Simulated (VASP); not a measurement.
# YGa2 in VASP: reference runs

Aim: a first look at YGa2 with PBE, on the cell as given.

Program: VASP 6.6.1. These are calculated values, not measurements. Logs are shortened: lines on timing, memory, paths and dates and some standing lists are left out, and cuts for length are marked.

## 1. The cell of the first run

The cell holds a slab with vacuum, 9 atoms: a = 4.211 Å, b = 4.211 Å, c = 25.280 Å, α = 90.00°, β = 90.00°, γ = 120.00°.

## 2. Single point, PBE (the (0 0 1) slab of YGa2, cut from the database cell, not relaxed)

INCAR reads:

```
SYSTEM = YGa2
  PREC = Accurate
  ENCUT = 520
  EDIFF = 1E-7
  ISMEAR = -1
  SIGMA = 0.05
  LREAL = .FALSE.
  LASPH = .TRUE.
  NELM = 80
  ALGO = Normal
  ISIF = 2
  LWAVE = .FALSE.
  LCHARG = .FALSE.
  LDIPOL = .TRUE.
  IDIPOL = 3
  DIPOL = 0.5 0.5 0.486
  GGA = PE
  NBANDS = 66
```

KPOINTS reads:

```
regular mesh
0
G
  7 7 1
  0 0 0
```

POSCAR reads:

```
YGa2
1.0
    4.2109987116      0.0000000000      0.0000000000
   -2.1054993558      3.6468318596      0.0000000000
    0.0000000000      0.0000000000     25.2800000000
Ga Y
6 3
Direct
    0.3333333333      0.6666666666      0.2966772152
    0.6666666667      0.3333333334      0.2966772152
    0.3333333333      0.6666666666      0.4593354430
    0.6666666667      0.3333333334      0.4593354430
    0.3333333333      0.6666666666      0.6219936709
    0.6666666667      0.3333333334      0.6219936709
    0.0000000000      0.0000000000      0.3780063291
    0.0000000000      0.0000000000      0.5406645570
    0.0000000000      0.0000000000      0.7033227848
```

Potentials or basis: VASP PAW PBE potentials, release 64 (Ga_d, Y_sv).

Run with:

```bash
$ cat potpaw_PBE.64/Ga_d/POTCAR potpaw_PBE.64/Y_sv/POTCAR > POTCAR
$ mpirun -np 1 vasp_std > vasp.out
```

OUTCAR:

```text
SYSTEM = YGa2
   PREC = Accurate
   ENCUT = 520
   EDIFF = 1E-7
   ISMEAR = -1
   LREAL = .FALSE.
   LASPH = .TRUE.
   NELM = 80
   ISIF = 2
   GGA = PE

 ion  position               nearest neighbor table
   1  0.333  0.667  0.297-   2 2.43   2 2.43   2 2.43   7 3.18   7 3.18   7 3.18
   2  0.667  0.333  0.297-   1 2.43   1 2.43   1 2.43   7 3.18   7 3.18   7 3.18
   3  0.333  0.667  0.459-   4 2.43   4 2.43   4 2.43   7 3.18   7 3.18   7 3.18   8 3.18   8 3.18
                             8 3.18
   4  0.667  0.333  0.459-   3 2.43   3 2.43   3 2.43   7 3.18   7 3.18   7 3.18   8 3.18   8 3.18
                             8 3.18
   5  0.333  0.667  0.622-   6 2.43   6 2.43   6 2.43   8 3.18   9 3.18   8 3.18   8 3.18   9 3.18
                             9 3.18
   6  0.667  0.333  0.622-   5 2.43   5 2.43   5 2.43   8 3.18   9 3.18   8 3.18   8 3.18   9 3.18
                             9 3.18
   7  0.000  0.000  0.378-   3 3.18   4 3.18   2 3.18   1 3.18   3 3.18   4 3.18   4 3.18   3 3.18
                             2 3.18   1 3.18   1 3.18   2 3.18   8 4.11
   8  0.000  0.000  0.541-   5 3.18   6 3.18   6 3.18   5 3.18   6 3.18   5 3.18   3 3.18   4 3.18
                             4 3.18   3 3.18   3 3.18   4 3.18   9 4.11   7 4.11
   9  0.000  0.000  0.703-   5 3.18   6 3.18   6 3.18   5 3.18   6 3.18   5 3.18   8 4.11

  LATTYP: Found a hexagonal cell.
 ALAT       =     4.2109987116
 C/A-ratio  =     6.0033264628

  Lattice vectors:

 A1 = (   4.2109987116,   0.0000000000,   0.0000000000)
 A2 = (  -2.1054993558,   3.6468318596,   0.0000000000)
 A3 = (   0.0000000000,   0.0000000000,  25.2800000000)

Analysis of symmetry for initial positions (statically):
=====================================================================
 Subroutine PRICEL returns:
 Original cell was already a primitive cell.

 Routine SETGRP: Setting up the symmetry group for a
 hexagonal supercell.

 Subroutine GETGRP returns: Found 12 space group operations
 (whereof 12 operations were pure point group operations)
 out of a pool of 24 trial point group operations.

The static configuration has the point symmetry C_6v.

Analysis of symmetry for dynamics (positions and initial velocities):
=====================================================================
 Subroutine PRICEL returns:
 Original cell was already a primitive cell.

 Routine SETGRP: Setting up the symmetry group for a
 hexagonal supercell.

 Subroutine GETGRP returns: Found 12 space group operations
[... 115 lines left out ...]
   ISMEAR =    -1;   SIGMA  =   0.05  broadening in eV -4-tet -1-fermi 0-gaus
   EFERMI_NEDOS =   21; number of points for ismear=-14 and -15
   IALGO  =     38    algorithm
   IMIX   =      4    mixing-type and parameters
     AMIX     =   0.40;   BMIX     =  1.00
     AMIX_MAG =   1.60;   BMIX_MAG =  1.00
  volume/ion in A,a.u.               =      43.14       291.09
  Fermi-wavevector in a.u.,A,eV,Ry     =   1.078508  2.038084 15.826004  1.163179
  Thomas-Fermi vector in A             =   2.214448
   LORBIT       =      0    0 simple, 1 ext, 2 COOP (PROOUT), +10 PAW based schemes
   GGA     = PE    functional components
   LHFCALC =     F    Hartree Fock is set to
   AEXX    =    0.0000 exact exchange contribution
   IVDW    =     0    specifies the selected vdW correction
   LEPSILON=     F    determine dielectric tensor
   LRPA    =     F    only Hartree local field effects (RPA)
 non-spin polarized calculation
  energy-cutoff  :      520.00
  volume of cell :      388.22
 maximum number of plane-waves:     10482
 NGX is ok and might be reduce to    32
   NGX = 15   NGY = 15   NGZ = 95

 dipolmoment           0.000000      0.000000      0.055229 electrons x Angstroem

 number of electron     110.9999981 magnetization

 dipolmoment           0.000000      0.000000     -0.086516 electrons x Angstroem

 Free energy of the ion-electron system (eV)
  ---------------------------------------------------
  ext. energy  EPLUGINS =         0.00000000
  ---------------------------------------------------
  free energy    TOTEN  =       -39.83043823 eV

  energy without entropy =      -39.77040210  energy(sigma->0) =      -39.80042017

 E-fermi :   0.4574     XC(G=0):  -6.0638

 val. band max:        0.4470014503   @ k =   0.2857   0.0000   0.0000
 cond. band min:       0.6005638173   @ k =   0.4286   0.1429   0.0000
 fundamental gap:      0.1535623670
 Fermi energy:         0.4574238513

 k-point     1 :       0.0000    0.0000    0.0000
  band No.  band energies     occupation
      1     -43.2633      2.00000
      2     -42.3701      2.00000
      3     -42.2502      2.00000
      4     -23.3390      2.00000
      5     -23.1019      2.00000
      6     -23.1019      2.00000
[... 541 lines left out ...]
     65       3.6976      0.00000
     66       3.8753      0.00000

------------------------ aborting loop because EDIFF is reached ----------------------------------------

 vacuum level on the upper side and lower side of the slab       (xc-potential included)        -0.827         0.248

  FORCE on cell =-STRESS in cart. coord.  units (eV):
  Direction    XX          YY          ZZ          XY          YZ          ZX
  --------------------------------------------------------------------------------------
  -------------------------------------------------------------------------------------
  Total        0.0937671      0.0937671     -1.9850139      0.0000000      0.0000000      0.0000000
  in kB        0.3869753      0.3869753     -8.1921185      0.0000000      0.0000000      0.0000000
  external PRESSURE =      -2.4727226 kB  Pullay stress =       0.0000000 kB

 VOLUME and BASIS-vectors are now :
 -----------------------------------------------------------------------------
  energy-cutoff  :      520.00
  volume of cell :      388.22
      direct lattice vectors                 reciprocal lattice vectors
     4.210998712  0.000000000  0.000000000     0.237473357  0.137105307  0.000000000
    -2.105499356  3.646831860  0.000000000     0.000000000  0.274210613  0.000000000
     0.000000000  0.000000000 25.280000000     0.000000000  0.000000000  0.039556962

 POSITION                                       TOTAL-FORCE (eV/Angst)
 -----------------------------------------------------------------------------------
     -0.00000      2.43122      7.50000         0.000000     -0.000000      0.294180
      2.10550      1.21561      7.50000        -0.000000      0.000000      0.294180
     -0.00000      2.43122     11.61200        -0.000000      0.000000      0.050047
      2.10550      1.21561     11.61200         0.000000      0.000000      0.050047
     -0.00000      2.43122     15.72400        -0.000000      0.000000      0.226178
      2.10550      1.21561     15.72400         0.000000     -0.000000      0.226178
      0.00000      0.00000      9.55600        -0.000000      0.000000     -0.682815
      0.00000      0.00000     13.66800         0.000000      0.000000      0.000289
      0.00000      0.00000     17.78000         0.000000      0.000000     -0.458287
 -----------------------------------------------------------------------------------
    total drift:                                0.000000      0.000000     -0.001775

  FREE ENERGIE OF THE ION-ELECTRON SYSTEM (eV)
  ---------------------------------------------------
  free  energy   TOTEN  =       -39.8304382298 eV

  energy  without entropy=      -39.7704021039  energy(sigma->0) =      -39.80042017

 vacuum level on the upper side and lower side of the slab         3.685         4.779
```

It took 10 min on 1 thread of Intel Xeon 6975P-C (Granite Rapids), shared host; peak memory 0.54 GiB.

Results:

```yaml
Free_energy: -39.8304 eV
Largest_force: 0.683 eV/Å
Band_gap_on_the_k_mesh: none (metal or under the smearing width)
```

Forces in eV/Å, atoms in the order of the input:
```
Ga   0.000  0.000  0.294
Ga   0.000  0.000  0.294
Ga   0.000  0.000  0.050
Ga   0.000  0.000  0.050
Ga   0.000  0.000  0.226
Ga   0.000  0.000  0.226
Y    0.000  0.000 -0.683
Y    0.000  0.000  0.000
Y    0.000  0.000 -0.458
```
